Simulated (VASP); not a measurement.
# NaWO3 in VASP: a series of runs

The runs below take NaWO3 through single point, with r2SCAN.

Program: VASP 6.6.1. These are calculated values, not measurements. Logs are shortened: lines on timing, memory, paths and dates and some standing lists are left out, and cuts for length are marked.

## Step 1: The cell of the first run

The structure is cubic, space group Pm-3m (No. 221). Conventional cell: a = 3.542 Å, b = 3.542 Å, c = 3.542 Å, α = 90.00°, β = 90.00°, γ = 90.00°. Na (site symmetry m-3m) has 12 O at 2.50 Å and 8 W at 3.07 Å within 3.3 Å. Within 2.4 Å of W (site symmetry m-3m) lie 6 O at 1.77 Å. Within 2.4 Å of O (site symmetry 4/mmm) lie 2 W at 1.77 Å.

## Step 2: Single point, r2SCAN (strain -0.080 along x and y, -0.080 along z)

POSCAR reads:

```
NaWO3
1.0
    3.5420000000      0.0000000000      0.0000000000
    0.0000000000      3.5420000000      0.0000000000
    0.0000000000      0.0000000000      3.5420000000
Na W O
1 1 3
Direct
    0.0000000000      0.0000000000      0.0000000000
    0.5000000000      0.5000000000      0.5000000000
    0.5000000000      0.5000000000      0.0000000000
    0.0000000000      0.5000000000      0.5000000000
    0.5000000000      0.0000000000      0.5000000000
```

INCAR.step1 reads:

```
SYSTEM = NaWO3
ALGO = Normal
EDIFF = 1E-4
ENCUT = 520
GGA = PE
ISMEAR = 0
LASPH = .True.
LCHARG = .False.
LREAL = .False.
LWAVE = .True.
NBANDS = 28
NELM = 60
PREC = Accurate
SIGMA = 0.15
```

INCAR.step2 reads:

```
SYSTEM = NaWO3
ALGO = Normal
EDIFF = 1E-6
ENCUT = 520
ISIF = 2
ISMEAR = 0
ISTART = 1
LASPH = .True.
LCHARG = .True.
LELF = .True.
LMIXTAU = .True.
LREAL = .False.
LVHAR = .True.
LWAVE = .False.
METAGGA = R2SCAN
NBANDS = 28
NELM = 60
PREC = Accurate
SIGMA = 0.15
```

KPOINTS reads:

```
k-points
0
Gamma
  12 12 12
  0 0 0
```

Potentials or basis: VASP PAW PBE potentials, release 64 (Na_pv, W_sv, O).

The run is started by

```bash
cat potpaw_PBE.64/Na_pv/POTCAR potpaw_PBE.64/W_sv/POTCAR potpaw_PBE.64/O/POTCAR > POTCAR
cp INCAR.step1 INCAR
mpirun -np 1 vasp_std > vasp.out
cp INCAR.step2 INCAR
mpirun -np 1 vasp_std > vasp.out
```

OUTCAR:

```text
SYSTEM = NaWO3
   EDIFF = 1E-6
   ENCUT = 520
   ISIF = 2
   ISMEAR = 0
   ISTART = 1
   LASPH = .True.
   LREAL = .False.
   METAGGA = R2SCAN
   NELM = 60
   PREC = Accurate

 ion  position               nearest neighbor table
   1  0.000  0.000  0.000-   2 3.07   2 3.07   2 3.07   2 3.07   2 3.07   2 3.07   2 3.07   2 3.07

   2  0.500  0.500  0.500-   3 1.77   4 1.77   5 1.77   3 1.77   5 1.77   4 1.77   1 3.07   1 3.07
                             1 3.07   1 3.07   1 3.07   1 3.07   1 3.07   1 3.07
   3  0.500  0.500  0.000-   2 1.77   2 1.77
   4  0.000  0.500  0.500-   2 1.77   2 1.77
   5  0.500  0.000  0.500-   2 1.77   2 1.77

  LATTYP: Found a simple cubic cell.
 ALAT       =     3.5420000000

  Lattice vectors:

 A1 = (   3.5420000000,   0.0000000000,   0.0000000000)
 A2 = (   0.0000000000,   3.5420000000,   0.0000000000)
 A3 = (   0.0000000000,   0.0000000000,   3.5420000000)

Analysis of symmetry for initial positions (statically):
=====================================================================
 Subroutine PRICEL returns:
 Original cell was already a primitive cell.

 Routine SETGRP: Setting up the symmetry group for a
 simple cubic supercell.

 Subroutine GETGRP returns: Found 48 space group operations
 (whereof 48 operations were pure point group operations)
 out of a pool of 48 trial point group operations.

The static configuration has the point symmetry O_h .

Analysis of symmetry for dynamics (positions and initial velocities):
=====================================================================
 Subroutine PRICEL returns:
 Original cell was already a primitive cell.

 Routine SETGRP: Setting up the symmetry group for a
 simple cubic supercell.

 Subroutine GETGRP returns: Found 48 space group operations
 (whereof 48 operations were pure point group operations)
 out of a pool of 48 trial point group operations.

The dynamic configuration has the point symmetry O_h .

 Subroutine INISYM returns: Found 48 space group operations
 (whereof 48 operations are pure point group operations),
 and found     1 'primitive' translations

----------------------------------------------------------------------------------------

                                     Primitive cell

  volume of cell :      44.4371

  direct lattice vectors                    reciprocal lattice vectors
     3.542000000  0.000000000  0.000000000     0.282326369  0.000000000  0.000000000
     0.000000000  3.542000000  0.000000000     0.000000000  0.282326369  0.000000000
     0.000000000  0.000000000  3.542000000     0.000000000  0.000000000  0.282326369

  length of vectors
     3.542000000  3.542000000  3.542000000     0.282326369  0.282326369  0.282326369

  position of ions in fractional coordinates (direct lattice)
     0.000000000  0.000000000  0.000000000
     0.500000000  0.500000000  0.500000000
     0.500000000  0.500000000  0.000000000
     0.000000000  0.500000000  0.500000000
     0.500000000  0.000000000  0.500000000

  ion indices of the primitive-cell ions
   primitive index   ion index
                 1           1
                 2           2
                 3           3
                 4           4
                 5           5

----------------------------------------------------------------------------------------

 KPOINTS: k-points

Automatic generation of k-mesh.
 Grid dimensions read from file:
 generate k-points for:   12   12   12

 Generating k-lattice:

  Cartesian coordinates                     Fractional coordinates (reciprocal lattice)
     0.023527197  0.000000000  0.000000000     0.083333333  0.000000000  0.000000000
     0.000000000  0.023527197  0.000000000     0.000000000  0.083333333  0.000000000
     0.000000000  0.000000000  0.023527197     0.000000000  0.000000000  0.083333333

  Length of vectors
     0.023527197  0.023527197  0.023527197

  Shift w.r.t. Gamma in fractional coordinates (k-lattice)
     0.000000000  0.000000000  0.000000000

 Subroutine IBZKPT returns following result:
 ===========================================

 Found     84 irreducible k-points:

 Following reciprocal coordinates:
            Coordinates               Weight
  0.000000  0.000000  0.000000      1.000000
  0.083333  0.000000  0.000000      6.000000
  0.166667  0.000000  0.000000      6.000000
  0.250000  0.000000  0.000000      6.000000
  0.333333  0.000000  0.000000      6.000000
  0.416667  0.000000  0.000000      6.000000
[... 16 lines left out ...]
  0.333333  0.333333  0.000000     12.000000
  0.416667  0.333333  0.000000     24.000000
 [... further k-points ...]
   k-points           NKPTS =     84   k-points in BZ     NKDIM =     84   number of bands    NBANDS=     28
   number of dos      NEDOS =    301   number of ions     NIONS =      5
   total plane-waves  NPLWV =  21952
   dimension x,y,z NGX =    28 NGY =   28 NGZ =   28
   dimension x,y,z NGXF=    56 NGYF=   56 NGZF=   56
   ions per type =               1   1   3
   NGX,Y,Z   is equivalent  to a cutoff of  13.14, 13.14, 13.14 a.u.
   NGXF,Y,Z  is equivalent  to a cutoff of  26.28, 26.28, 26.28 a.u.
 SYSTEM =  NaWO3
   PREC   = accura    normal or accurate (medium, high low for compatibility)
   ISTART =      1    job   : 0-new  1-cont  2-samecut
   ICHARG =      0    charge: 1-file 2-atom 10-const
   ISPIN  =      1    spin polarized calculation?
   LNONCOLLINEAR =      F non collinear calculations
   LSORBIT =      F    spin-orbit coupling
   LASPH  =      T    aspherical Exc in radial PAW
   ENCUT  =  520.0 eV  38.22 Ry    6.18 a.u.   6.59  6.59  6.59*2*pi/ulx,y,z
   NELM   =     60;   NELMIN=  2; NELMDL=  0     # of ELM steps
   EDIFF  = 0.1E-05   stopping-criterion for ELM
   LREAL  =      F    real-space projection
   EDIFFG = 0.1E-04   stopping-criterion for IOM
   NSW    =      0    number of steps for IOM
   IBRION =     -1    ionic relax: 0-MD 1-quasi-New 2-CG
   NFREE  =      0    steps in history (QN), initial steepest desc. (CG)
   ISIF   =      2    stress and relaxation
   ISYM   =      2    0-nonsym 1-usesym 2-fastsym
   POTIM  = 0.5000    time-step for ionic-motion
   TEBEG  =    0.0;   TEEND  =   0.0 temperature during run
   PSTRESS=    0.0 pullay stress
   NELECT =      39.0000    total number of electrons
   NUPDOWN=      -1.0000    fix difference up-down
   EMIN   =  10.00;   EMAX   =-10.00  energy-range for DOS
   EFERMI =   0.00;   METHOD = LEGACY
   ISMEAR =     0;   SIGMA  =   0.15  broadening in eV -4-tet -1-fermi 0-gaus
   EFERMI_NEDOS =   21; number of points for ismear=-14 and -15
   IALGO  =     38    algorithm
   IMIX   =      4    mixing-type and parameters
     AMIX     =   0.40;   BMIX     =  1.00
     AMIX_MAG =   1.60;   BMIX_MAG =  1.00
  volume/ion in A,a.u.               =       8.89        59.98
  Fermi-wavevector in a.u.,A,eV,Ry     =   1.567405  2.961965 33.426215  2.456757
  Thomas-Fermi vector in A             =   2.669589
   LORBIT       =      0    0 simple, 1 ext, 2 COOP (PROOUT), +10 PAW based schemes
   METAGGA = R2SCAN    functional components
   LHFCALC =     F    Hartree Fock is set to
   AEXX    =    0.0000 exact exchange contribution
   IVDW    =     0    specifies the selected vdW correction
   LEPSILON=     F    determine dielectric tensor
   LRPA    =     F    only Hartree local field effects (RPA)
 non-spin polarized calculation
 Gauss-broadening in eV      SIGMA  =   0.15
  energy-cutoff  :      520.00
  volume of cell :       44.44
 maximum number of plane-waves:      1222
 NGX is ok and might be reduce to    28
   NGX = 13   NGY = 13   NGZ = 13

 number of electron      38.9999998 magnetization

 Free energy of the ion-electron system (eV)
  ---------------------------------------------------
  ext. energy  EPLUGINS =         0.00000000
  ---------------------------------------------------
  free energy    TOTEN  =       -80.16747050 eV

  energy without entropy =      -80.16181026  energy(sigma->0) =      -80.16464038

 E-fermi :   9.9443     XC(G=0): -13.1768

 val. band max:        9.9326044022   @ k =   0.5000   0.1667   0.1667
 cond. band min:       9.9497883832   @ k =   0.1667   0.1667   0.1667
 fundamental gap:      0.0171839810
 Fermi energy:         9.9442909896

 k-point     1 :       0.0000    0.0000    0.0000
  band No.  band energies     occupation
      1     -68.2133      2.00000
      2     -32.3576      2.00000
      3     -32.3576      2.00000
      4     -32.3576      2.00000
      5     -17.1157      2.00000
      6     -17.1157      2.00000
[... 20 lines left out ...]
     27      18.1850      0.00000
     28      24.4515      0.00000

 k-point     2 :       0.0833    0.0000    0.0000
  band No.  band energies     occupation
      1     -68.2131      2.00000
      2     -32.3770      2.00000
      3     -32.3567      2.00000
      4     -32.3567      2.00000
      5     -17.1288      2.00000
      6     -17.1155      2.00000
[... 20 lines left out ...]
     27      18.3467      0.00000
     28      24.3566      0.00000

 k-point     3 :       0.1667    0.0000    0.0000
  band No.  band energies     occupation
      1     -68.2125      2.00000
      2     -32.4295      2.00000
      3     -32.3543      2.00000
      4     -32.3543      2.00000
      5     -17.1631      2.00000
      6     -17.1149      2.00000
[... 20 lines left out ...]
     27      18.8037      0.00000
     28      24.1245      0.00000

 k-point     4 :       0.2500    0.0000    0.0000
  band No.  band energies     occupation
      1     -68.2117      2.00000
      2     -32.4999      2.00000
      3     -32.3509      2.00000
      4     -32.3509      2.00000
      5     -17.2073      2.00000
      6     -17.1140      2.00000
[... 578 lines left out ...]
     27      21.0483      0.00000
     28      22.1396      0.00000

 k-point    23 :       0.3333    0.3333    0.0000
  band No.  band energies     occupation
      1     -68.2086      2.00000
      2     -32.5589      2.00000
      3     -32.5578      2.00000
      4     -32.3375      2.00000
      5     -17.1922      2.00000
      6     -17.1604      2.00000
[... 20 lines left out ...]
     27      20.9401      0.00000
     28      22.3189      0.00000

 k-point    24 :       0.4167    0.3333    0.0000
  band No.  band energies     occupation
      1     -68.2081      2.00000
      2     -32.6079      2.00000
      3     -32.5558      2.00000
      4     -32.3351      2.00000
      5     -17.1938      2.00000
      6     -17.1591      2.00000
[... 20 lines left out ...]
     27      20.6093      0.00000
     28      23.0252      0.00000

 [... further k-points ...]

------------------------ aborting loop because EDIFF is reached ----------------------------------------

  FORCE on cell =-STRESS in cart. coord.  units (eV):
  Direction    XX          YY          ZZ          XY          YZ          ZX
  --------------------------------------------------------------------------------------
  -------------------------------------------------------------------------------------
  Total       32.3869389     32.3869389     32.3869389     -0.0000000     -0.0000000     -0.0000000
  in kB     1167.7095008   1167.7095008   1167.7095008     -0.0000000     -0.0000000     -0.0000000
  external PRESSURE =    1167.7095008 kB  Pullay stress =       0.0000000 kB

 VOLUME and BASIS-vectors are now :
 -----------------------------------------------------------------------------
  energy-cutoff  :      520.00
  volume of cell :       44.44
      direct lattice vectors                 reciprocal lattice vectors
     3.542000000  0.000000000  0.000000000     0.282326369  0.000000000  0.000000000
     0.000000000  3.542000000  0.000000000     0.000000000  0.282326369  0.000000000
     0.000000000  0.000000000  3.542000000     0.000000000  0.000000000  0.282326369

 POSITION                                       TOTAL-FORCE (eV/Angst)
 -----------------------------------------------------------------------------------
      0.00000      0.00000      0.00000         0.000000      0.000000      0.000000
      1.77100      1.77100      1.77100         0.000000      0.000000      0.000000
      1.77100      1.77100      0.00000         0.000000      0.000000      0.000000
      0.00000      1.77100      1.77100         0.000000      0.000000      0.000000
      1.77100      0.00000      1.77100         0.000000      0.000000      0.000000
 -----------------------------------------------------------------------------------
    total drift:                                0.000000      0.000000      0.000000

  FREE ENERGIE OF THE ION-ELECTRON SYSTEM (eV)
  ---------------------------------------------------
  free  energy   TOTEN  =       -80.1674705039 eV

  energy  without entropy=      -80.1618102589  energy(sigma->0) =      -80.16464038
```

Wall time 7.7 min (1 thread of Intel Xeon 8259CL, shared host); peak memory 0.24 GiB.

What came out:

```yaml
Free_energy: -80.1675 eV
Pressure: 116.8 GPa
Band_gap_on_the_k_mesh: zero (an odd number of electrons rules out a gap without spin polarisation)
```

Caveat: the cell differs from its parent crystal (strain -0.080 along x and y, -0.080 along z); the cell stands under pressure; the PAW data sets were made with another functional, which shifts forces and pressure a little; spin-orbit coupling is left out, which moves the levels of the heavy elements; an odd number of electrons without spin polarisation forces a metal; a magnetic or distorted state may lie lower.

## Step 3: Single point, r2SCAN (strain +0.080 along x and y, +0.080 along z)

Changes to POSCAR since step 2:

```diff
@@ -2,5 +2,5 @@
 1.0
-    3.5420000000      0.0000000000      0.0000000000
-    0.0000000000      3.5420000000      0.0000000000
-    0.0000000000      0.0000000000      3.5420000000
+    4.1580000000      0.0000000000      0.0000000000
+    0.0000000000      4.1580000000      0.0000000000
+    0.0000000000      0.0000000000      4.1580000000
 Na W O
```

INCAR.step1 reads:

```
  PREC = Accurate
  ENCUT = 520
  ISMEAR = 0
  SIGMA = 0.15
  LREAL = False
  LASPH = True
  NELM = 100
  NBANDS = 28
  GGA = PE
  ALGO = Normal
  EDIFF = 1E-4
  LWAVE = True
  LCHARG = False
```

INCAR.step2 reads:

```
  PREC = Accurate
  ENCUT = 520
  EDIFF = 1E-7
  ISMEAR = 0
  SIGMA = 0.15
  LREAL = False
  LASPH = True
  NELM = 100
  ALGO = Normal
  ISIF = 2
  LWAVE = False
  LCHARG = False
  METAGGA = R2SCAN
  LMIXTAU = True
  NBANDS = 28
  ISTART = 1
```

KPOINTS reads:

```
Automatic mesh
0
Gamma
  12 12 12
```

Potentials or basis: VASP PAW PBE potentials, release 64 (Na_pv, W_sv, O).

The run is started by

```bash
cat potpaw_PBE.64/Na_pv/POTCAR potpaw_PBE.64/W_sv/POTCAR potpaw_PBE.64/O/POTCAR > POTCAR
cp INCAR.step1 INCAR
mpirun -np 1 vasp_std > vasp.out
cp INCAR.step2 INCAR
mpirun -np 1 vasp_std > vasp.out
```

OUTCAR:

```text
PREC = Accurate
   ENCUT = 520
   EDIFF = 1E-7
   ISMEAR = 0
   LREAL = False
   LASPH = True
   NELM = 100
   ISIF = 2
   METAGGA = R2SCAN
   ISTART = 1

 ion  position               nearest neighbor table
   1  0.000  0.000  0.000-
   2  0.500  0.500  0.500-   3 2.08   4 2.08   5 2.08   3 2.08   5 2.08   4 2.08
   3  0.500  0.500  0.000-   2 2.08   2 2.08
   4  0.000  0.500  0.500-   2 2.08   2 2.08
   5  0.500  0.000  0.500-   2 2.08   2 2.08

[... 947 lines left out ...]
  --------------------------------------------------------------------------------------
  -------------------------------------------------------------------------------------
  Total      -13.2079957    -13.2079957    -13.2079957     -0.0000000      0.0000000     -0.0000000
  in kB     -294.3703376   -294.3703376   -294.3703376     -0.0000000      0.0000000     -0.0000000
  external PRESSURE =    -294.3703376 kB  Pullay stress =       0.0000000 kB

 VOLUME and BASIS-vectors are now :
 -----------------------------------------------------------------------------
  energy-cutoff  :      520.00
  volume of cell :       71.89
      direct lattice vectors                 reciprocal lattice vectors
     4.158000000  0.000000000  0.000000000     0.240500241  0.000000000  0.000000000
     0.000000000  4.158000000  0.000000000     0.000000000  0.240500241  0.000000000
     0.000000000  0.000000000  4.158000000     0.000000000  0.000000000  0.240500241

 POSITION                                       TOTAL-FORCE (eV/Angst)
 -----------------------------------------------------------------------------------
      0.00000      0.00000      0.00000         0.000000      0.000000      0.000000
      2.07900      2.07900      2.07900         0.000000      0.000000      0.000000
      2.07900      2.07900      0.00000         0.000000      0.000000      0.000000
      0.00000      2.07900      2.07900         0.000000      0.000000      0.000000
      2.07900      0.00000      2.07900         0.000000      0.000000      0.000000
 -----------------------------------------------------------------------------------
    total drift:                                0.000000     -0.000000     -0.000000

  FREE ENERGIE OF THE ION-ELECTRON SYSTEM (eV)
  ---------------------------------------------------
  free  energy   TOTEN  =       -82.7886636745 eV

  energy  without entropy=      -82.7761887470  energy(sigma->0) =      -82.78242621
```

OUTCAR.step1:

```text
PREC = Accurate
   ENCUT = 520
   ISMEAR = 0
   LREAL = False
   LASPH = True
[... 976 lines left out ...]
      2.07900      2.07900      2.07900         0.000000      0.000000      0.000000
      2.07900      2.07900      0.00000         0.000000      0.000000      0.000000
      0.00000      2.07900      2.07900         0.000000      0.000000      0.000000
      2.07900      0.00000      2.07900         0.000000      0.000000      0.000000
 -----------------------------------------------------------------------------------
    total drift:                                0.000000     -0.000000     -0.000000

  FREE ENERGIE OF THE ION-ELECTRON SYSTEM (eV)
  ---------------------------------------------------
  free  energy   TOTEN  =       -38.6525675951 eV

  energy  without entropy=      -38.6403513658  energy(sigma->0) =      -38.64645948
```

It took 8.8 min on 1 thread of Intel Xeon 8259CL, shared host; peak memory 0.3 GiB.

Results:

- Free energy: -82.7887 eV
- Pressure: -29.4 GPa
- Band gap on the k mesh: zero (an odd number of electrons rules out a gap without spin polarisation)

Caveat: the cell differs from its parent crystal (strain +0.080 along x and y, +0.080 along z); the cell stands under tension; the PAW data sets were made with another functional, which shifts forces and pressure a little; spin-orbit coupling is left out, which moves the levels of the heavy elements; an odd number of electrons without spin polarisation forces a metal; a magnetic or distorted state may lie lower.

(Part 1 of 2 ends here.)

The gap in the log of VASP goes by the Fermi energy; the results here count the filled bands.